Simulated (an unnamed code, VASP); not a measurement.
# KCdF3 (Pnma): VASP beside the unnamed code, part 2 of 2

Wanted: the spread between two codes on one cell, functional and k mesh. The cell is taken from a series of runs on this material, whose earlier steps may have relaxed, scaled, displaced or heated it; both programs get it as it stands.

VASP 6.6.1 and the unnamed code.

So far: Starting point; the unnamed code: relaxation of cell and atoms, PBEsol.

## Step 3: VASP: relaxation of cell and atoms, PBEsol

Level of this step: PBEsol; plane waves and PAW (K_sv, Cd, F) (VASP).

The same cell, functional and mesh now go to VASP, with its own data sets.

Lines of VASP's logs that name or quote its potential files are left out.

The input, INCAR:

```
SYSTEM = KCdF3
PREC = Accurate
ENCUT = 600
EDIFF = 1E-07
NELM = 120
ISMEAR = 0
SIGMA = 0.01
LREAL = .FALSE.
ALGO = Normal
GGA = PS
NBANDS = 104
LORBIT = 11
LWAVE = .FALSE.
LCHARG = .FALSE.
ISIF = 3
IBRION = 2
NSW = 80
EDIFFG = -0.005
LASPH = .TRUE.
GGA_COMPAT = .FALSE.
NELMIN = 4
EFERMI = MIDGAP
KPAR = 4
```

The input, POSCAR:

```
KCdF3
1.0
    6.1810860000      0.0000000000      0.0000000000
    0.0000000000      8.6413690000      0.0000000000
    0.0000000000      0.0000000000      6.0820910000
K Cd F
4 4 12
Direct
    0.0435426720      0.2499999711      0.9899998208
    0.5435426720      0.2499999711      0.5100000970
    0.4564573280      0.7500000289      0.4899999030
    0.9564573280      0.7500000289      0.0100000148
    0.0000000000      0.0000000000      0.4999999178
    0.5000000000      0.4999999421      0.0000000000
    0.5000000000      0.0000000000      0.0000000000
    0.0000000000      0.4999999421      0.4999999178
    0.2929312098      0.4571920259      0.7053748456
    0.7929310480      0.0428080319      0.7946250722
    0.2070687902      0.5428079741      0.2053747634
    0.7070687902      0.9571919681      0.2946251544
    0.7070687902      0.5428079741      0.2946251544
    0.2070687902      0.9571919681      0.2053747634
    0.7929310480      0.4571920259      0.7946250722
    0.2929312098      0.0428080319      0.7053748456
    0.4731917660      0.2499999711      0.0815584640
    0.9731917660      0.2499999711      0.4184416182
    0.0268080722      0.7500000289      0.5815583818
    0.5268080722      0.7500000289      0.9184415360
```

The input, KPOINTS:

```
Automatic mesh
0
Gamma
5 4 5
0 0 0
```

Potentials, in the order of the species: K_sv, Cd and F (PBE family, release 64).

Started as:

```bash
$ mpirun -np 4 vasp_std
```

Numbers of over 12 decimals in the logs are rounded to 6 here.

What it wrote:

```text
[banner, memory and clock lines left out]
running    4 mpi-ranks, on    1 nodes
 distrk:  each k-point on    1 cores,    4 groups
 distr:  one band on    1 cores,    1 groups

 POSCAR found type information on POSCAR K CdF
 POSCAR found :  3 types and      20 ions
|                                                                             |
|               ----> ADVICE to this user running VASP <----                  |
|                                                                             |
|     You have a (more or less) 'large supercell' and for larger cells it     |
|     might be more efficient to use real-space projection operators.         |
|     Therefore, try LREAL= Auto in the INCAR file.                           |
|     Mind: For very accurate calculation, you might also keep the            |
|     reciprocal projection scheme (i.e. LREAL=.FALSE.).                      |
|                                                                             |

|                                                                             |
|               ----> ADVICE to this user running VASP <----                  |
|                                                                             |
|     You enforced a specific xc type in the INCAR file but a different       |
|     [... a line on the potential file left out ...]
|     I HOPE YOU KNOW WHAT YOU ARE DOING!                                     |
|                                                                             |

 LDA part: xc-table for (Slater+PW92), standard interpolation
 POSCAR, INCAR and KPOINTS ok, starting setup
 FFT: planning ... GRIDC
 FFT: planning ... GRID_SOFT
 FFT: planning ... GRID
 WAVECAR not read
 entering main loop
       N       E                     dE             d eps       ncg     rms          rms(c)
DAV:   1     0.170056759339E+04    0.17006E+04   -0.97583E+04  5624   0.178E+03
DAV:   2     0.535178567489E+02   -0.16470E+04   -0.15949E+04  6232   0.474E+02
DAV:   3    -0.864070855887E+02   -0.13992E+03   -0.13903E+03  6984   0.139E+02
DAV:   4    -0.905709147295E+02   -0.41638E+01   -0.41526E+01  7608   0.213E+01
DAV:   5    -0.907434938561E+02   -0.17258E+00   -0.17246E+00  8656   0.338E+00    0.232E+01
DAV:   6    -0.813118376276E+02    0.94317E+01   -0.34399E+01  7936   0.384E+01    0.171E+01
DAV:   7    -0.814020649041E+02   -0.90227E-01   -0.44320E+00  6104   0.867E+00    0.116E+01
DAV:   8    -0.813718810387E+02    0.30184E-01   -0.17125E+00  6120   0.512E+00    0.272E+00
DAV:   9    -0.812513072686E+02    0.12057E+00   -0.49955E-01  7232   0.295E+00    0.391E-01
DAV:  10    -0.812557014935E+02   -0.43942E-02   -0.42003E-02  6560   0.945E-01    0.471E-01
DAV:  11    -0.812558859759E+02   -0.18448E-03   -0.17278E-03  8304   0.179E-01    0.228E-01
DAV:  12    -0.812569712017E+02   -0.10852E-02   -0.16221E-03  6168   0.157E-01    0.111E-01
DAV:  13    -0.812569913224E+02   -0.20121E-04   -0.10694E-04  7240   0.378E-02    0.483E-02
DAV:  14    -0.812569889698E+02    0.23526E-05   -0.15942E-05  6968   0.156E-02    0.171E-02
DAV:  15    -0.812569882661E+02    0.70374E-06   -0.94951E-06  6688   0.137E-02    0.270E-03
DAV:  16    -0.812569884636E+02   -0.19755E-06   -0.93359E-07  5888   0.335E-03    0.216E-03
DAV:  17    -0.812569884318E+02    0.31825E-07   -0.84261E-08  4440   0.117E-03
   1 F= -.81256988E+02 E0= -.81256988E+02  d E =-.812570E+02
[... from here on, the cycles between the ionic steps are left out ...]
   2 F= -.81257324E+02 E0= -.81257324E+02  d E =-.335394E-03
   5 F= -.81257978E+02 E0= -.81257978E+02  d E =-.610782E-03
   6 F= -.81258024E+02 E0= -.81258024E+02  d E =-.656363E-03
   7 F= -.81258266E+02 E0= -.81258266E+02  d E =-.242087E-03
   8 F= -.81258721E+02 E0= -.81258721E+02  d E =-.697467E-03
   9 F= -.81258339E+02 E0= -.81258339E+02  d E =-.315001E-03
  10 F= -.81258779E+02 E0= -.81258779E+02  d E =-.755017E-03
  11 F= -.81258912E+02 E0= -.81258912E+02  d E =-.133324E-03
  12 F= -.81258980E+02 E0= -.81258980E+02  d E =-.201015E-03
 curvature:  -4.92 expect dE=-0.186E-03 dE for cont linesearch -0.266E-06
 trial: gam= 0.58022 g(F)=  0.168E-04 g(S)=  0.210E-04 ort =-0.247E-05 (trialstep = 0.316E+01)
 search vector abs. value=  0.729E-04
 bond charge predicted
       N       E                     dE             d eps       ncg     rms          rms(c)
DAV:   1    -0.812593799705E+02   -0.40027E-03   -0.18327E-01  5616   0.168E+00    0.209E-01
DAV:   2    -0.812591571482E+02    0.22282E-03   -0.59904E-03  6104   0.308E-01    0.717E-02
DAV:   3    -0.812590837901E+02    0.73358E-04   -0.17126E-04  7448   0.730E-02    0.504E-02
DAV:   4    -0.812590623212E+02    0.21469E-04   -0.35418E-05  7176   0.290E-02    0.278E-02
DAV:   5    -0.812590574532E+02    0.48680E-05   -0.99862E-06  7544   0.136E-02    0.535E-03
DAV:   6    -0.812590570701E+02    0.38308E-06   -0.13951E-06  7040   0.624E-03    0.339E-03
DAV:   7    -0.812590564194E+02    0.65073E-06   -0.20201E-07  4144   0.204E-03    0.843E-04
DAV:   8    -0.812590563320E+02    0.87413E-07   -0.37279E-08  3448   0.862E-04
  13 F= -.81259056E+02 E0= -.81259056E+02  d E =-.765826E-04
 trial-energy change:   -0.000077  1 .order   -0.000069   -0.000115   -0.000023
 step:   3.6741(harm=  3.9644)  dis= 0.00144  next Energy=   -81.259058 (dE=-0.785E-04)
 reached required accuracy - stopping structural energy minimisation
```

OUTCAR, selected parts (step 3):

```text
ion  position               nearest neighbor table
   1  0.044  0.250  0.990-  18 2.64  10 2.65  15 2.65  17 2.71   6 3.55   7 3.55   8 3.69   5 3.69
                             8 3.79   5 3.79
   2  0.544  0.250  0.510-  17 2.64  16 2.65   9 2.65  18 2.71   8 3.55   5 3.55   6 3.69   7 3.69
                             6 3.79   7 3.79
   3  0.456  0.750  0.490-  20 2.64  12 2.65  13 2.65  19 2.71   5 3.55   8 3.55   7 3.69   6 3.69
                             7 3.79   6 3.79
   4  0.956  0.750  0.010-  19 2.64  14 2.65  11 2.65  20 2.71   7 3.55   6 3.55   5 3.69   8 3.69
                             5 3.79   8 3.79
   5  0.000  0.000  0.500-  18 2.22  19 2.22  12 2.23  16 2.23  14 2.23  10 2.23   3 3.55   2 3.55
                             4 3.69   1 3.69   1 3.79   4 3.79
   6  0.500  0.500  0.000-  17 2.22  20 2.22  15 2.23  11 2.23   9 2.23  13 2.23   1 3.55   4 3.55
                             2 3.69   3 3.69   2 3.79   3 3.79
   7  0.500  0.000  0.000-  20 2.22  17 2.22  10 2.23  14 2.23  12 2.23  16 2.23   4 3.55   1 3.55
                             3 3.69   2 3.69   2 3.79   3 3.79
   8  0.000  0.500  0.500-  18 2.22  19 2.22  13 2.23   9 2.23  11 2.23  15 2.23   2 3.55   3 3.55
                             1 3.69   4 3.69   1 3.79   4 3.79
   9  0.293  0.457  0.705-   8 2.23   6 2.23   2 2.65
  10  0.793  0.043  0.795-   7 2.23   5 2.23   1 2.65
  11  0.207  0.543  0.205-   6 2.23   8 2.23   4 2.65
  12  0.707  0.957  0.295-   5 2.23   7 2.23   3 2.65
  13  0.707  0.543  0.295-   8 2.23   6 2.23   3 2.65
  14  0.207  0.957  0.205-   7 2.23   5 2.23   4 2.65
  15  0.793  0.457  0.795-   6 2.23   8 2.23   1 2.65
  16  0.293  0.043  0.705-   5 2.23   7 2.23   2 2.65
  17  0.473  0.250  0.082-   6 2.22   7 2.22   2 2.64   1 2.71
  18  0.973  0.250  0.418-   8 2.22   5 2.22   1 2.64   2 2.71
  19  0.027  0.750  0.582-   5 2.22   8 2.22   4 2.64   3 2.71
  20  0.527  0.750  0.918-   7 2.22   6 2.22   3 2.64   4 2.71

  LATTYP: Found a simple orthorhombic cell.
 ALAT       =     6.0820910000
 B/A-ratio  =     1.0162764747
 C/A-ratio  =     1.4207891661

 Subroutine GETGRP returns: Found  8 space group operations
 (whereof  2 operations were pure point group operations)

The static configuration has the point symmetry S_2 .
 The point group associated with its full space group is D_2h.

 Found     27 irreducible k-points:

   k-points           NKPTS =     27   k-points in BZ     NKDIM =     27   number of bands    NBANDS=    104

   dimension x,y,z NGX =    50 NGY =   70 NGZ =   50
   dimension x,y,z NGXF=   100 NGYF=  140 NGZF=  100

   ENCUT  =  600.0 eV  44.10 Ry    6.64 a.u.  12.35 17.26 12.15*2*pi/ulx,y,z

   NELECT =     168.0000    total number of electrons

 k-points in reciprocal lattice and weights: Automatic mesh
   0.00000000  0.00000000  0.00000000       0.010
   0.20000000  0.00000000  0.00000000       0.020
   0.40000000  0.00000000  0.00000000       0.020
   0.00000000  0.25000000  0.00000000       0.020
   0.20000000  0.25000000  0.00000000       0.040
   0.40000000  0.25000000  0.00000000       0.040
   0.00000000  0.50000000  0.00000000       0.010
   0.20000000  0.50000000  0.00000000       0.020
   0.40000000  0.50000000  0.00000000       0.020
[...]
0.20000000  0.50000000  0.40000000       0.040
   0.40000000  0.50000000  0.40000000       0.040

 average (electrostatic) potential at core
       1 -35.5296       2 -35.5296       3 -35.5296       4 -35.5296       5 -39.8709
       6 -39.8709       7 -39.8709       8 -39.8709       9 -78.4917      10 -78.4917
      11 -78.4917      12 -78.4917      13 -78.4917      14 -78.4917      15 -78.4917
      16 -78.4917      17 -78.5281      18 -78.5280      19 -78.5280      20 -78.5280

 E-fermi :  -0.3013

 k-point     1 :       0.0000    0.0000    0.0000
  band No.  band energies     occupation
    ...
     80      -3.0517      2.00000
     81      -2.7310      2.00000
     82      -1.9396      2.00000
     83      -1.9310      2.00000
     84      -1.9276      2.00000
     85       1.3251      0.00000
     86       3.6639      0.00000
     87       5.0087      0.00000
     88       5.6067      0.00000
     89       6.2758      0.00000
    ...

 k-point     2 :       0.2000    0.0000    0.0000
  band No.  band energies     occupation
    ...
     80      -3.0566      2.00000
     81      -2.6587      2.00000
     82      -2.1277      2.00000
     83      -2.1269      2.00000
     84      -1.9952      2.00000
     85       1.6408      0.00000
     86       3.8245      0.00000
     87       4.5167      0.00000
     88       5.6178      0.00000
     89       5.7624      0.00000
    ...

 k-point     3 :       0.4000    0.0000    0.0000
  band No.  band energies     occupation
    ...
     80      -2.9821      2.00000
     81      -2.6096      2.00000
     82      -2.5773      2.00000
     83      -2.4379      2.00000
     84      -2.1788      2.00000
     85       2.4480      0.00000
     86       3.4964      0.00000
     87       4.2668      0.00000
     88       4.8962      0.00000
     89       6.1222      0.00000
    ...

  Total       -0.0085162     -0.0710546     -0.0625732      0.0000000      0.0000000     -0.0000000
  in kB       -0.0421255     -0.3514714     -0.3095186      0.0000000      0.0000000     -0.0000000
  external PRESSURE =      -0.2343718 kB  Pullay stress =       0.0000000 kB

  energy-cutoff  :      600.00
  volume of cell :      323.90
      direct lattice vectors                 reciprocal lattice vectors
     6.192930228  0.000000000  0.000000000     0.161474450  0.000000000  0.000000000
     0.000000000  8.632835236  0.000000000     0.000000000  0.115836799  0.000000000
    -0.000000000  0.000000000  6.058469346    -0.000000000  0.000000000  0.165058193

 POSITION                                       TOTAL-FORCE (eV/Angst)
 -----------------------------------------------------------------------------------
      0.28518      2.15821      5.98876        -0.002022     -0.000000     -0.000264
      3.38165      2.15821      3.09894        -0.002022     -0.000000      0.000264
      2.81128      6.47463      2.95952         0.002022     -0.000000     -0.000264
      5.90775      6.47463      0.06971         0.002022     -0.000000      0.000264
     -0.00000      0.00000      3.02923        -0.000000     -0.000000     -0.000000
      3.09647      4.31642      0.00000        -0.000000     -0.000000     -0.000000
      3.09647      0.00000      0.00000        -0.000000     -0.000000     -0.000000
     -0.00000      4.31642      3.02923        -0.000000     -0.000000     -0.000000
      1.81271      3.93235      4.27230        -0.003207     -0.000250      0.003279
      4.90918      0.38407      4.81540        -0.003207      0.000250     -0.003279
      1.28375      4.70049      1.24307         0.003207      0.000250      0.003279
      4.38022      8.24877      1.78617         0.003207     -0.000250     -0.003279
      4.38022      4.70049      1.78617         0.003207      0.000250     -0.003279
      1.28375      8.24877      1.24307         0.003207     -0.000250      0.003279
      4.90918      3.93235      4.81540        -0.003207     -0.000250     -0.003279
      1.81271      0.38407      4.27230        -0.003207      0.000250      0.003279
      2.91844      2.15821      0.50983         0.003738      0.000000      0.000762
      6.01490      2.15821      2.51940         0.003738      0.000000     -0.000762
      0.17803      6.47463      3.53907        -0.003738     -0.000000      0.000762
      3.27449      6.47463      5.54864        -0.003738     -0.000000     -0.000762
 -----------------------------------------------------------------------------------
    total drift:                                0.008419      0.006633     -0.001589

  FREE ENERGIE OF THE ION-ELECTRON SYSTEM (eV)
  ---------------------------------------------------
  free  energy   TOTEN  =       -81.2590563320 eV

  energy  without entropy=      -81.2590563320  energy(sigma->0) =      -81.25905633

 reached required accuracy - stopping structural energy minimisation

 total charge
# of ion       s       p       d       tot
------------------------------------------
    1        1.954   5.576   0.026   7.556
    2        1.954   5.576   0.026   7.556
    3        1.954   5.576   0.026   7.556
    4        1.954   5.576   0.026   7.556
    5        0.266   0.230   9.694  10.190
    6        0.266   0.230   9.694  10.190
    7        0.266   0.230   9.694  10.190
    8        0.266   0.230   9.694  10.190
    9        1.727   4.330   0.000   6.057
   10        1.727   4.330   0.000   6.057
   11        1.727   4.330   0.000   6.057
   12        1.727   4.330   0.000   6.057
   13        1.727   4.330   0.000   6.057
   14        1.727   4.330   0.000   6.057
   15        1.727   4.330   0.000   6.057
   16        1.727   4.330   0.000   6.057
   17        1.727   4.333   0.000   6.061
   18        1.727   4.333   0.000   6.061
   19        1.727   4.333   0.000   6.061
   20        1.727   4.333   0.000   6.061
--------------------------------------------------
tot         29.607  75.199  38.877 143.684

[... 3 further parts left out ...]
```

CONTCAR:

```
KCdF3
   1.00000000000000
     6.1929302277463281    0.0000000000000000    0.0000000000000000
     0.0000000000000000    8.6328352357817941    0.0000000000000000
    -0.0000000000000000    0.0000000000000000    6.0584693458954924
  K               Cd              F
     4     4    12
Direct
     0.0460496282944350    0.2499999711000029    0.9884937396759541
     0.5460496282944349    0.2499999711000029    0.5115061781240497
     0.4539503717055652    0.7500000288999971    0.4884938218759500
     0.9539503717055651    0.7500000288999971    0.0115060959240467
     0.0000000000000000    0.0000000000000000    0.4999999177999968
     0.5000000000000000    0.4999999420999970    0.0000000000000000
     0.5000000000000000    0.0000000000000000    0.0000000000000000
     0.0000000000000000    0.4999999420999970    0.4999999177999968
     0.2927067415683153    0.4555107888119184    0.7051786304062945
     0.7927065797683124    0.0444892689880829    0.7948212873937023
     0.2072932584316847    0.5444892111880817    0.2051785482062985
     0.7072932584316849    0.9555107310119171    0.2948213695937053
     0.7072932584316849    0.5444892111880817    0.2948213695937053
     0.2072932584316847    0.9555107310119171    0.2051785482062985
     0.7927065797683124    0.4555107888119184    0.7948212873937023
     0.2927067415683153    0.0444892689880829    0.7051786304062945
     0.4712529011951118    0.2499999711000029    0.0841522431667945
     0.9712529011951118    0.2499999711000029    0.4158478390332017
     0.0287469370048855    0.7500000288999971    0.5841521609667986
     0.5287469370048855    0.7500000288999971    0.9158477568332053
```

The run keeps the 8 symmetry operations of its start, so it cannot find a distortion of lower symmetry.

## Step 4: Side by side

Known differences besides the potentials themselves: fixed occupations in the unnamed code, narrow Gaussian smearing in VASP; the data sets hold 200 valence electrons in the unnamed code (on its default PAW (the set named soft_2) files) and 168 in VASP; the cutoff is 420 eV in the unnamed code and 600 eV in VASP; the unnamed code makes its cores anew for this functional, VASP keeps those of its PBE data sets; the unnamed code adds a Pulay correction to the stress that steers its cell, VASP none. Total energies have different zeros and are not compared.

Both answers:

```
                                         quantity  unnamed   VASP  difference
                                      volume (Å³)  322.38  323.90     -0.47 %
edge a after relaxation, in the typed setting (Å)   6.179   6.193     -0.23 %
edge b after relaxation, in the typed setting (Å)   8.615   8.633     -0.21 %
edge c after relaxation, in the typed setting (Å)   6.056   6.059     -0.03 %
```

## Step 5: What came out

```yaml
difference_in_volume_relaxation_of_cell_and_atoms_pbesol: -0.47 %
```

**Reading.** The difference in volume is -0.47 % (relaxation of cell and atoms, PBEsol), within the 1.2 % picked in this series as the mark of a large difference, as far as the stopping tolerances let one tell. The data sets hold unlike numbers of valence electrons (200 in the unnamed code and 168 in VASP), so part of the differences may come from the potentials. Such differences can come from data sets, numerical settings and the points named under the comparisons, not from the functional's error against experiment.

[Lines on the potential files, build, host, timing and source positions are cut from VASP's logs without a mark.]

[Logs are printed without paths, hosts, clocks, repeated set-up lines and the standing remarks that a program may print on its own settings, such as how far it seeks lower states.]

[Hosts, paths, dates, database ids (printed as entryN), source tags and the programs' standing remarks are cut or masked in the printed files.]

[VASP runs that did not converge can be left out without a line of their own.]
